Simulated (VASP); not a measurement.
## Input and output of a VASP PBE single-point calculation on SiGe (strained database structure)

INCAR

```
NELM = 120
ISIF = 2
LWAVE = .FALSE.
LCHARG = .FALSE.
GGA = PE
LREAL = .FALSE.
NSW = 0
ENCUT = 520
SIGMA = 0.02
IBRION = -1
EDIFF = 1E-7
ISMEAR = -1
PREC = Accurate
LASPH = .TRUE.
NBANDS = 26
```

KPOINTS

```
KPOINTS created by Atomic Simulation Environment
0
Gamma
12 12 4
0 0 0
```

KPOINTS_OPT

```
special points
6
Reciprocal
0.0000000000 0.0000000000 0.0000000000 1
0.5000000000 0.0000000000 0.0000000000 1
0.3333333333 0.3333333333 0.0000000000 1
0.0000000000 0.0000000000 0.5000000000 1
0.5000000000 0.0000000000 0.5000000000 1
0.3333333333 0.3333333333 0.5000000000 1
```

POSCAR

```
Si Ge
 1.0000000000000000
     3.9054157693999998    0.0000000000000000    0.0000000000000000
    -1.9527078846999999    3.4542299001000001    0.0000000000000000
     0.0000000000000000    0.0000000000000000    6.4505692967000003
 Si  Ge
   2   2
Cartesian
  1.9527078846999997  1.1462457170675231  5.6453121929608496
 -0.0000000000000002  2.3079841830324779  2.4200275446108499
  1.9527078846999995  1.1439910738786321  3.2242141394323545
 -0.0000000000000002  2.3102388262213687 -0.0010705089176455
```

VASP ran with the recommended PBE PAW datasets (36 valence electrons in the cell).

Command

```
mpirun -np 1 vasp_std
```

OSZICAR

```
N       E                     dE             d eps       ncg     rms          rms(c)
DAV:   1     0.267122525918E+03    0.26712E+03   -0.17646E+04  7930   0.296E+03
DAV:   2     0.234961292682E+02   -0.24363E+03   -0.23463E+03  6780   0.642E+02
DAV:   3    -0.182386039038E+02   -0.41735E+02   -0.41298E+02  8202   0.155E+02
DAV:   4    -0.199275495016E+02   -0.16889E+01   -0.16861E+01  8004   0.344E+01
DAV:   5    -0.199630004383E+02   -0.35451E-01   -0.35442E-01  8284   0.562E+00    0.552E+00
DAV:   6    -0.198007510508E+02    0.16225E+00   -0.81863E-02  7792   0.196E+00    0.331E+00
DAV:   7    -0.197194154983E+02    0.81336E-01   -0.14574E-01  7388   0.231E+00    0.209E-01
DAV:   8    -0.197222523000E+02   -0.28368E-02   -0.14293E-02  8238   0.117E+00    0.105E-01
DAV:   9    -0.197228656276E+02   -0.61333E-03   -0.69328E-04  7850   0.245E-01    0.694E-02
DAV:  10    -0.197230704714E+02   -0.20484E-03   -0.18598E-04  8500   0.784E-02    0.184E-02
DAV:  11    -0.197230961559E+02   -0.25685E-04   -0.35196E-05  7958   0.488E-02    0.686E-03
DAV:  12    -0.197230992233E+02   -0.30674E-05   -0.31456E-06  7174   0.867E-03    0.155E-03
DAV:  13    -0.197230994822E+02   -0.25896E-06   -0.57063E-07  6712   0.599E-03    0.111E-03
DAV:  14    -0.197230995794E+02   -0.97133E-07   -0.39650E-08  5346   0.125E-03
   1 F= -.19723100E+02 E0= -.19723097E+02  d E =-.520240E-05
       N       E                     dE             ncg
DAV:   1     0.894871903200E+04   -0.55538E+04      356
DAV:   2     0.753930291540E+04   -0.14094E+04      312
DAV:   3     0.729300408518E+04   -0.24630E+03      378
DAV:   4     0.728340283260E+04   -0.96013E+01      374
DAV:   5     0.728319561639E+04   -0.20722E+00      380
DAV:   6     0.728318817659E+04   -0.74398E-02      390
DAV:   7     0.728318783431E+04   -0.34228E-03      420
DAV:   8     0.728318782112E+04   -0.13183E-04      374
DAV:   9     0.728318782022E+04   -0.90341E-06      378
DAV:  10     0.728318782018E+04   -0.43041E-07      222
```

From OUTCAR

```
k-points           NKPTS =    129   k-points in BZ     NKDIM =    129   number of bands    NBANDS=     26

   NELECT =      36.0000    total number of electrons

   dimension x,y,z NGX =    30 NGY =   30 NGZ =   48
   dimension x,y,z NGXF=    60 NGYF=   60 NGZF=   96

  energy-cutoff  :      520.00
  volume of cell :       87.02
      direct lattice vectors                 reciprocal lattice vectors
     3.905415769  0.000000000  0.000000000     0.256054684  0.144750064  0.000000000
    -1.952707885  3.454229900  0.000000000     0.000000000  0.289500129  0.000000000
     0.000000000  0.000000000  6.450569297     0.000000000  0.000000000  0.155025077

 k-points in reciprocal lattice and weights: KPOINTS created by Atomic Simulation Env
   0.00000000  0.00000000  0.00000000       0.002
   0.08333333  0.00000000  0.00000000       0.007
   0.16666667 -0.00000000  0.00000000       0.007
   0.25000000 -0.00000000  0.00000000       0.007
   0.33333333 -0.00000000  0.00000000       0.007
   0.41666667  0.00000000  0.00000000       0.007
   0.50000000 -0.00000000  0.00000000       0.003
   0.00000000  0.08333333  0.00000000       0.003
   ...

 E-fermi :   5.5573

 k-point     1 :       0.0000    0.0000    0.0000
  band No.  band energies     occupation
      1     -19.1523      2.00000
      2     -19.1520      2.00000
      3     -19.1497      2.00000
      4     -19.1485      2.00000
      5     -19.1469      2.00000
      6     -19.1462      2.00000
      7     -19.1259      2.00000
      8     -19.1250      2.00000
      9     -19.1220      2.00000
     10     -19.1213      2.00000
     11      -7.0713      2.00000
     12      -4.9241      2.00000
     13      -1.9429      2.00000
     14       3.7055      2.00000
     15       3.8788      2.00000
     16       5.1398      2.00000
     17       5.2851      2.00000
     18       5.4551      1.98796
     19       5.6601      0.01161
     20       6.7443      0.00000
     21       7.3801      0.00000
     22       7.4765      0.00000
     23       8.0712      0.00000
     24       9.6134      0.00000
     25       9.7173      0.00000
     26      11.7978      0.00000

 k-point     2 :       0.0833    0.0000    0.0000
  band No.  band energies     occupation
      1     -19.1523      2.00000
      2     -19.1517      2.00000
      3     -19.1495      2.00000
      4     -19.1485      2.00000
      5     -19.1466      2.00000
      6     -19.1459      2.00000
      7     -19.1260      2.00000
      8     -19.1249      2.00000
      9     -19.1221      2.00000
     10     -19.1211      2.00000
     11      -6.9945      2.00000
     12      -4.8466      2.00000
     13      -1.9149      2.00000
     14       3.0768      2.00000
     15       3.5888      2.00000
     16       4.5234      2.00000
     17       5.0010      2.00000
     18       5.1788      2.00000
     19       6.2514      0.00000
     20       7.2303      0.00000
     21       7.5323      0.00000
     22       7.6508      0.00000
     23       8.3500      0.00000
     24       9.7349      0.00000
     25       9.9489      0.00000
     26      11.4019      0.00000

 k-point     3 :       0.1667   -0.0000    0.0000
  band No.  band energies     occupation
      1     -19.1526      2.00000
      2     -19.1509      2.00000
      3     -19.1493      2.00000
      4     -19.1480      2.00000
      5     -19.1457      2.00000
      6     -19.1451      2.00000
      7     -19.1262      2.00000
      8     -19.1246      2.00000
      9     -19.1226      2.00000
     10     -19.1207      2.00000
     11      -6.7663      2.00000
     12      -4.6169      2.00000
     13      -1.8643      2.00000
     14       1.9321      2.00000
     15       3.1705      2.00000
     16       3.2081      2.00000
     17       4.5987      2.00000
     18       4.8187      2.00000
     19       6.4843      0.00000
     20       7.5979      0.00000
     21       8.1028      0.00000
     22       8.3983      0.00000
     23       8.5474      0.00000
     24      10.4387      0.00000
     25      10.6449      0.00000
     26      10.8019      0.00000

 k-point     4 :       0.2500   -0.0000    0.0000
  band No.  band energies     occupation
      1     -19.1534      2.00000
      2     -19.1503      2.00000
      3     -19.1490      2.00000
      4     -19.1470      2.00000
      5     -19.1444      2.00000
      6     -19.1437      2.00000
      7     -19.1266      2.00000
      8     -19.1242      2.00000
      9     -19.1230      2.00000
     10     -19.1200      2.00000
     11      -6.3950      2.00000
     12      -4.2469      2.00000
     13      -1.9189      2.00000
     14       1.0130      2.00000
     15       1.8326      2.00000
     16       2.8061      2.00000
     17       4.0101      2.00000
     18       4.4310      2.00000
     19       6.2746      0.00000
     20       7.7046      0.00000
     21       8.5210      0.00000
     22       8.5638      0.00000
     23       9.1454      0.00000
     24      10.6262      0.00000
     25      11.6531      0.00000
     26      11.9473      0.00000

 k-point     5 :       0.3333   -0.0000    0.0000
  band No.  band energies     occupation
      1     -19.1544      2.00000
      2     -19.1505      2.00000
      3     -19.1481      2.00000
      4     -19.1461      2.00000
      5     -19.1431      2.00000
      6     -19.1423      2.00000
      7     -19.1270      2.00000
      8     -19.1243      2.00000
      9     -19.1226      2.00000
     10     -19.1192      2.00000
     11      -5.9022      2.00000
     12      -3.7802      2.00000
     13      -2.2592      2.00000
     14       0.5802      2.00000
     15       0.6398      2.00000
     16       2.4796      2.00000
     17       3.3551      2.00000
     18       4.1124      2.00000
     19       6.0160      0.00000
     20       7.5259      0.00000
     21       8.7098      0.00000
     22       8.8742      0.00000
     23       8.9794      0.00000
     24      11.8117      0.00000
     25      12.0596      0.00000
     26      12.7443      0.00000

 k-point     6 :       0.4167    0.0000    0.0000
  band No.  band energies     occupation
      1     -19.1551      2.00000
      2     -19.1509      2.00000
      3     -19.1473      2.00000
      4     -19.1455      2.00000
      5     -19.1421      2.00000
      6     -19.1413      2.00000
      7     -19.1273      2.00000
      8     -19.1245      2.00000
      9     -19.1220      2.00000
     10     -19.1186      2.00000
     11      -5.3564      2.00000
     12      -3.4693      2.00000
     13      -2.6161      2.00000
     14      -0.4118      2.00000
     15       0.6744      2.00000
     16       2.2708      2.00000
     17       2.7751      2.00000
     18       3.9085      2.00000
     19       5.8154      0.00000
     20       7.3435      0.00000
     21       8.7008      0.00000
     22       8.7776      0.00000
     23       9.3980      0.00000
     24      11.6236      0.00000
     25      12.3097      0.00000
     26      13.3437      0.00000

 k-point     7 :       0.5000   -0.0000    0.0000
  band No.  band energies     occupation
      1     -19.1554      2.00000
      2     -19.1511      2.00000
      3     -19.1470      2.00000
      4     -19.1453      2.00000
      5     -19.1417      2.00000
      6     -19.1409      2.00000
      7     -19.1274      2.00000
      8     -19.1247      2.00000
      9     -19.1217      2.00000
     10     -19.1184      2.00000
     11      -5.0401      2.00000
     12      -3.6050      2.00000
     13      -2.5050      2.00000
     14      -0.9051      2.00000
     15       0.7876      2.00000
     16       2.1980      2.00000
     17       2.5124      2.00000
     18       3.8387      2.00000
     19       5.7404      0.00021
     20       7.2757      0.00000
     21       8.6887      0.00000
     22       8.7049      0.00000
     23       9.7252      0.00000
     24      11.2109      0.00000
     25      12.4614      0.00000
     26      13.4942      0.00000

 k-point     8 :       0.0000    0.0833    0.0000
  band No.  band energies     occupation
      1     -19.1524      2.00000
      2     -19.1517      2.00000
      3     -19.1497      2.00000
      4     -19.1481      2.00000
      5     -19.1467      2.00000
      6     -19.1458      2.00000
      7     -19.1258      2.00000
      8     -19.1251      2.00000
      9     -19.1219      2.00000
     10     -19.1215      2.00000
     11      -6.9971      2.00000
     12      -4.8493      2.00000
     13      -1.9188      2.00000
     14       2.9609      2.00000
     15       3.7218      2.00000
     16       4.4060      2.00000
     17       4.9945      2.00000
     18       5.3098      1.99999
     19       6.3389      0.00000
     20       7.2527      0.00000
     21       7.4228      0.00000
     22       7.7050      0.00000
     23       8.4074      0.00000
     24       9.6075      0.00000
     25      10.0093      0.00000
     26      11.2619      0.00000

 ...

  Total        0.6829807     -0.7256309      0.8567501      0.0000000      0.0000000      0.0000000
  in kB       12.5748388    -13.3601023     15.7742309      0.0000000      0.0000000      0.0000000
  external PRESSURE =       4.9963224 kB  Pullay stress =       0.0000000 kB

 POSITION                                       TOTAL-FORCE (eV/Angst)
 -----------------------------------------------------------------------------------
      1.95271      1.14625      5.64531        -0.000000     -0.009362      0.009180
     -0.00000      2.30798      2.42003         0.000000      0.009362      0.009180
      1.95271      1.14399      3.22421         0.000000     -0.009650     -0.009180
      0.00000      2.31024      6.44950        -0.000000      0.009650     -0.009180
 -----------------------------------------------------------------------------------
    total drift:                                0.000000      0.000000     -0.000142

  FREE ENERGIE OF THE ION-ELECTRON SYSTEM (eV)
  ---------------------------------------------------
  free  energy   TOTEN  =       -19.7230995794 eV

  energy  without entropy=      -19.7230943770  energy(sigma->0) =      -19.72309698
```

The gap between bands v and c is 0.21 eV and the least direct gap is 0.21 eV. The pressure is 0.5 GPa.

Band v is the last that the valence electrons fill when counted band by band, and c is the next.

The run took about 3.4 min on one core of a shared host (Intel Xeon Platinum 8488C) and held 0.49 GiB at most.
